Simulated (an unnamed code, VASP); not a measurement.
# Cross-check of VS between VASP and the unnamed code, part 2 of 2

Wanted: the spread between two codes on one cell, functional and k mesh.

VASP 6.6.1 and the unnamed code.

So far: The structure; VASP: single point, PBEsol.

## Step 3: unnamed code: single point, PBEsol

Level of this step: the unnamed code beside VASP: Kohn-Sham DFT, plane waves, PBEsol (unnamed code).

The unnamed code runs on its default PAW (the set named soft_2) files.

The same cell, functional, mesh and smearing now go to the unnamed code, which takes its cutoff from its data sets.

input.yaml reads:

```yaml
crystal:
  lattice:
    - [3.36, 0.0, 0.0]
    - [-1.68, 2.9098453567, 0.0]
    - [0.0, 0.0, 5.813]
  atoms:
    - { symbol: V, position: [0.0, 0.0, 0.5], spin: 2.0 }
    - { symbol: V, position: [0.0, 0.0, 0.0], spin: 2.0 }
    - { symbol: S, position: [0.6666666667, 0.3333333333, 0.75] }
    - { symbol: S, position: [0.3333333333, 0.6666666667, 0.25] }
hamiltonian:
  xc: pbesol
  pseudopotentials: { kind: paw }
magnetization:
  spin_polarized: true
kpoints:
  mp_grid: { grid: [9, 9, 4] }
scf:
  occupations: { method: gaussian, width: 0.05 }
  n_extra_bands: 9
output:
  forces: true
  stress: true
  eigenvalues: true
  write_density: true
  write_potential: true
  elf: true
  volumetric_format: npy
```

On the command line:

```
$ dft run input.yaml --threads 2 --pin off --max-ram 4608MiB --backend cpu --events-out ev --progress --plain --runs-dir out
```

Numbers of over 12 decimals in the logs are rounded to 6 here.

Output:

```text
scf.n_extra_bands = 9 over 19 filled bands (N_el = 38.0): the run solves 28 bands
Engine: dft, aarch64-unknown-linux-gnu
Pseudopotentials: kind: paw
Pseudopotential: V, paw, valence charge 13, recommended cutoff 420 eV (normal), V.paw
Pseudopotential: S, paw, valence charge 6, recommended cutoff 420 eV (normal), S.paw
Functional definition: PBEsol
  exchange = pbesol_x
  correlation = pbesol_c
Crystal: 4 atoms, lattice volume = 56.834 Å³
Basis set: ecut = 420 eV, 1135 PW (Γ), exchange–correlation on 48×48×80 points (8 copies of the dense FFT grid, shifted against one another)
Bands: 28, of which v1, the nominal top of the filled ones, is band 19 counted from 1 (18 counted from 0)
Symmetry: 24 space group operations
Space group: P63/mmc (ITA 194), of the structure as read, at distance tolerance 3.8e-5 Å
Magnetic group: BNS 194.263 (UNI 1493), of the structure as read, at distance tolerance 3.8e-5 Å
k-points: 36 of 324
Non-local potential: V, projectors of the file, l = 0: 3, l = 1: 2, l = 2: 3, l = 3: 1
Non-local potential: S, projectors of the file, l = 0: 2, l = 1: 2, l = 2: 2
PAW form: soft (Blöchl's): semilocal exchange-correlation on the pseudo side does not see the compensation charge
PAW frozen core: V, regenerated for the run's functional, and the local potential with it (the file was generated under x = pbe(κ = 0.804, μ = 0.219515), c = pbe(β = 0.066725))
PAW frozen core: S, regenerated for the run's functional, and the local potential with it (the file was generated under x = pbe(κ = 0.804, μ = 0.219515), c = pbe(β = 0.066725))
PAW one-centre angular grid: V, 590 points (default); XC on 64 Gauss nodes
PAW one-centre angular grid: S, 110 points (default); XC on 64 Gauss nodes
Initial density: superposition of atomic densities (chi_scale 0.1, normalization cell, long waves kept (reshape's long-wave potential 0.00 eV rms))
Starting moments: Σ|m| = 4 μB on 2 of 4 sites
Initial wavefunctions: pseudopotential atomic-orbital guess
Functional: x = pbesol(κ = 0.804, μ = 0.123457), c = pbesol(β = 0.046)
iter 1 solved again at ethr=1.98e-3 eV; its pass at ethr=3.10e-3 eV (dr2=7.51e-1 eV) is discarded
SCF iter   1: F=—  HF=-7543.066222 eV  |F-HF|=—  |Δ(HF+E_count)|=         —  Δρ=7.58e-2 (↑6.19e-2 ↓7.58e-2)  dr2=7.53e-1  dr2_m=2.31e0  M=1.241 μB ∫|m|=1.368 μB  β_m=0.30  ethr=1.98e-3  ⟨swp⟩=1.0  Hψ=10524  notcnv=0
Mixer restart at iter 1: flushing history
preconditioner: auto → Kerker (q_TF=auto, 2.551 Å⁻¹)  [metal: Δε(μ)=0.018 eV  Ē_g=8.414 eV  σ=0.050 eV  W_gap=0.20  n_scr=22 (ndim 8)  ℏωp=23.1 eV  f_vac=0.000  D(μ)=3.41/eV (n_scr^D=36)]
spin=Collinear: Kerker preconditioning applied to the charge; magnetization (m = ρ↑ − ρ↓) channel mixes plain (no charge-response kernel on spin).
SCF iter   2: F=—  HF=-7543.505268 eV  |F-HF|=—  |Δ(HF+E_count)|=   4.39e-1  Δρ=5.68e-2 (↑4.44e-2 ↓5.68e-2)  dr2=5.74e-1  dr2_m=1.24e0  M=1.187 μB ∫|m|=1.291 μB  β_m=0.65  ethr=1.98e-3  ⟨swp⟩=2.0  Hψ=2564  notcnv=0
SCF iter   3: F=—  HF=-7544.042412 eV  |F-HF|=—  |Δ(HF+E_count)|=   5.37e-1  Δρ=8.88e-3 (↑8.88e-3 ↓6.58e-3)  dr2=3.40e-2  dr2_m=2.23e-2  M=0.765 μB ∫|m|=0.811 μB  β_m=0.72  ethr=1.51e-3  ⟨swp⟩=2.5  Hψ=3743  notcnv=0  defer=71
SCF iter   4: F=—  HF=-7544.034642 eV  |F-HF|=—  |Δ(HF+E_count)|=   7.77e-3  Δρ=5.54e-3 (↑5.54e-3 ↓3.28e-3)  dr2=6.88e-3  dr2_m=8.70e-3  M=0.567 μB ∫|m|=0.602 μB  β_m=0.86  ethr=8.95e-5  ⟨swp⟩=2.5  Hψ=4190  notcnv=0  defer=144
SCF iter   5: F=—  HF=-7544.055296 eV  |F-HF|=—  |Δ(HF+E_count)|=   2.07e-2  Δρ=6.95e-3 (↑6.95e-3 ↓3.98e-3)  dr2=7.21e-3  dr2_m=1.51e-2  M=0.340 μB ∫|m|=0.370 μB  β_m=0.93  ethr=1.81e-5  ⟨swp⟩=2.2  Hψ=2784  notcnv=0  defer=145
SCF iter   6: F=—  HF=-7544.057072 eV  |F-HF|=—  |Δ(HF+E_count)|=   1.78e-3  Δρ=2.77e-3 (↑2.23e-3 ↓2.77e-3)  dr2=2.89e-4  dr2_m=3.17e-3  M=0.140 μB ∫|m|=0.155 μB  β_m=0.96  ethr=1.81e-5  ⟨swp⟩=2.5  Hψ=3807  notcnv=0  defer=145
SCF iter   7: F=—  HF=-7544.056702 eV  |F-HF|=—  |Δ(HF+E_count)|=   3.71e-4  Δρ=1.64e-3 (↑1.64e-3 ↓6.21e-4)  dr2=1.12e-3  dr2_m=6.00e-4  M=0.064 μB ∫|m|=0.070 μB  β_m=0.98  ethr=7.61e-7  ⟨swp⟩=2.1  Hψ=3686  notcnv=0  defer=145
SCF iter   8: F=—  HF=-7544.056851 eV  |F-HF|=—  |Δ(HF+E_count)|=   1.49e-4  Δρ=5.59e-4 (↑5.59e-4 ↓2.19e-4)  dr2=8.37e-5  dr2_m=7.33e-5  M=0.024 μB ∫|m|=0.025 μB  β_m=0.99  ethr=7.61e-7  ⟨swp⟩=2.0  Hψ=3223  notcnv=0  defer=145
SCF iter   9: F=—  HF=-7544.056860 eV  |F-HF|=—  |Δ(HF+E_count)|=   8.87e-6  Δρ=1.09e-4 (↑1.09e-4 ↓4.50e-5)  dr2=4.00e-6  dr2_m=9.11e-7  M=0.001 μB ∫|m|=0.001 μB  β_m=1.00  ethr=2.20e-7  ⟨swp⟩=1.8  Hψ=2645  notcnv=0  defer=145
SCF iter  10: F=—  HF=-7544.056864 eV  |F-HF|=—  |Δ(HF+E_count)|=   4.26e-6  Δρ=6.46e-5 (↑6.46e-5 ↓4.26e-5)  dr2=5.72e-7  dr2_m=1.42e-6  M=0.003 μB ∫|m|=0.003 μB  β_m=0.99  ethr=1.05e-8  ⟨swp⟩=2.1  Hψ=3392  notcnv=0  defer=145
SCF iter  11: F=—  HF=-7544.056864 eV  |F-HF|=—  |Δ(HF+E_count)|=   8.22e-8  Δρ=8.21e-6 (↑8.21e-6 ↓4.42e-6)  dr2=3.21e-8  dr2_m=1.55e-8  M=0.000 μB ∫|m|=0.000 μB  β_m=0.99  ethr=1.51e-9  ⟨swp⟩=2.4  Hψ=3061  notcnv=0  defer=145
SCF iter  12: F=—  HF=-7544.056864 eV  |F-HF|=—  |Δ(HF+E_count)|=   8.27e-9  Δρ=1.53e-6 (↑1.34e-6 ↓1.53e-6)  dr2=9.73e-10  dr2_m=5.47e-10  M=0.000 μB ∫|m|=0.000 μB  β_m=1.00  ethr=8.44e-11  ⟨swp⟩=2.6  Hψ=3381  notcnv=0  defer=145
SCF iter  13: F=—  HF=-7544.056864 eV  |F-HF|=—  |Δ(HF+E_count)|=   1.04e-9  Δρ=3.01e-7 (↑1.90e-7 ↓3.01e-7)  dr2=1.29e-10  dr2_m=2.88e-12  M=0.000 μB ∫|m|=0.000 μB  β_m=1.00  ethr=2.56e-12  ⟨swp⟩=2.2  Hψ=3387  notcnv=0  defer=145
SCF iter  14: F=-7544.056864 eV  HF=-7544.056864 eV  |F-HF|=2.64e-11  |Δ(HF+E_count)|=  1.00e-11  Δρ=1.23e-7 (↑1.23e-7 ↓1.18e-7)  dr2=3.10e-11  dr2_m=3.99e-14  M=0.000 μB ∫|m|=0.000 μB  ethr=1.00e-12  ⟨swp⟩=8.3  Hψ=9998  notcnv=0
SCF 1 converged in 14 iterations: F = -7544.056864 eV  dr2 = 3.10e-11
  greatest PAW one-centre occupation: 0.999 electrons in one spin orbital (limit 2), on the V atom at site 1 (counted from 0), in its partial waves of l = 0
WARN: the starting moments were not kept: the SCF closed with an absolute magnetisation of 1.3e-6 μB, where they sum to 4 μB in size (2 sites). That is at most 0.1 of that sum. Measured as dr2_m measures the in/out step, that magnetisation stands 5.9e-13 eV from none, at or under the dr2_threshold of 1.0e-7 eV: it is no larger than a step whose dr2_m would equal this threshold. The system may hold no moment; this SCF [...]
SCF converged after 14 iterations
Magnetization: 0.0000 μB (19.0000 up, 19.0000 down)
Absolute magnetization: 0.0000 μB (∫|ρ↑−ρ↓|, with the PAW one-centre terms)
Spin contamination: 0.0000 ħ² per cell (⟨S²⟩ above its minimum at these occupations)
Per-site moments (μB) at R_I (Å): [(5.335669745764038e-7, 0.999846), (5.335669745779759e-7, 0.999846), (1.1240963930430641e-8, 0.999846), (1.1240963959990612e-8, 0.999846)]
Free energy (F): -7544.056864 eV
Harris-Foulkes:  -7544.056864 eV  (|F-HF|=2.64e-11)
Internal energy: -7544.050991 eV  (E = F + TS)
E sigma→0 (E₀):  -7544.053928 eV
Entropy (-TS):   -0.005873 eV (-1.468 meV/atom)
Fermi energy:    14.062883 eV
--- Per-component energies (eV) ---
  E_band       = -311.993528
  E_kinetic    = 891.039393
  E_local      = -2409.212449  (includes V_loc(G=0)·N_el)
  E_nonlocal   = -29.334066
  E_hartree    = 1075.119394
  E_xc         = -452.739006
  E_vxc        = -506.682603  (∫ρ·V_xc dr)
  E_paw        = -3343.330526  (= ΣΔE_a)
  E_vpaw       = -408.043428  (= ΣTr[D̂ρ^β])
  E_aug_tail   = 0.000528  (compensation charges beyond the density's cutoff)
  E_ewald      = -3276.017516
  E_core_change = 0.423257  (= ΣΔE_core)
  E_smearing   = -0.005873  (= −TS)
  E_closure    = 0.000000  (closes the sum)
  Σ components = -7544.056864   (vs F -7544.056864, Δ=0.00e0)
--- Forces (eV/Å), atoms counted from 1 ---
  atom   1  V      0.00000000    -0.00000000    -0.00000000
  atom   2  V      0.00000000     0.00000000     0.00000000
  atom   3  S     -0.00000000    -0.00000000    -0.00000000
  atom   4  S      0.00000000     0.00000000     0.00000000
  max |Σ_I F_I| component: 4.63e-18 eV/Å
--- Stress (GPa, compression-positive) ---
      -17.046604       0.000000      -0.000000
        0.000000     -17.046604       0.000000
       -0.000000       0.000000      -2.845532
  P = ⅓ Tr σ = -12.3129 GPa (-123.129 kbar)
--- Band table (eV; the first three rows and the last of 72) ---
  k-point 0 ↑: bands = [... 15 lower, 12.0628, 12.0628, 13.0052, 13.0052, 13.0276, 13.0276, 14.7433, 14.7433, ... 5 higher]
  k-point 1 ↑: bands = [... 15 lower, 11.1366, 12.6254, 13.1768, 13.1768, 13.8525, 13.8525, 14.7669, 14.7669, ... 5 higher]
  k-point 2 ↑: bands = [... 15 lower, 10.1415, 13.6207, 13.6207, 13.6207, 13.6207, 13.7571, 13.7571, 15.9560, ... 5 higher]
  k-point 35 ↓: bands = [... 15 lower, 8.9472, 13.3329, 13.3329, 14.3227, 14.3227, 15.0559, 15.0559, 15.0908, ... 5 higher]
```

Elapsed: 12 s, on 2 threads of Arm Neoverse N1, shared host; peak memory 0.4 GiB; 23 s of CPU time.

The column dr2 measures how far the density is from self-consistency, as an energy; F and HF (Harris–Foulkes) agree once it is small.

The run ends at a pressure of -12.31 GPa.

## Step 4: Comparison

Known differences besides the PAW data sets themselves: the cutoff is 420 eV in the unnamed code and 400 eV in VASP; the unnamed code makes its cores anew for this functional, VASP keeps those of its PBE data sets. Total energies have different zeros and are not compared.

Compared:

| quantity | unnamed code | VASP | difference |
| --- | --- | --- | --- |
| pressure (GPa) | -12.31 | -12.58 | +0.26 |

## Step 5: Further runs

An all-electron run, which needs no data sets, serves as referee.

| run | difference in pressure (GPa) |
| --- | --- |
| as above | 0.26 |
| unnamed code's all-electron LAPW method | 0.27 |

The further unnamed-code run took 76 s on 2 threads of Arm Neoverse N1, shared host.

## Step 6: Summary of results

```
difference in pressure (single point, PBEsol) : 0.26 GPa
```

**Reading.** The difference in pressure is 0.26 GPa (single point, PBEsol), within the 1 GPa picked in this series as the mark of a large difference. For single point, PBEsol: no further run halves the difference in pressure; only the unnamed code's side was varied. The all-electron run, which needs no data set, lies 0.27 GPa from VASP and 0.0099 GPa from the unnamed code's PAW result, so it sides with the unnamed code. Differences of this kind measure data sets and numerical settings, not the functional's error against experiment.

[Lines on the potential files, build, host, timing and source positions are cut from VASP's logs without a mark.]

[Logs are printed without paths, hosts, clocks, repeated set-up lines and the standing remarks that a program may print on its own settings, such as how far it seeks lower states.]

[Hosts, paths, dates, database ids (printed as entryN), source tags and the programs' standing remarks are cut or masked in the printed files.]
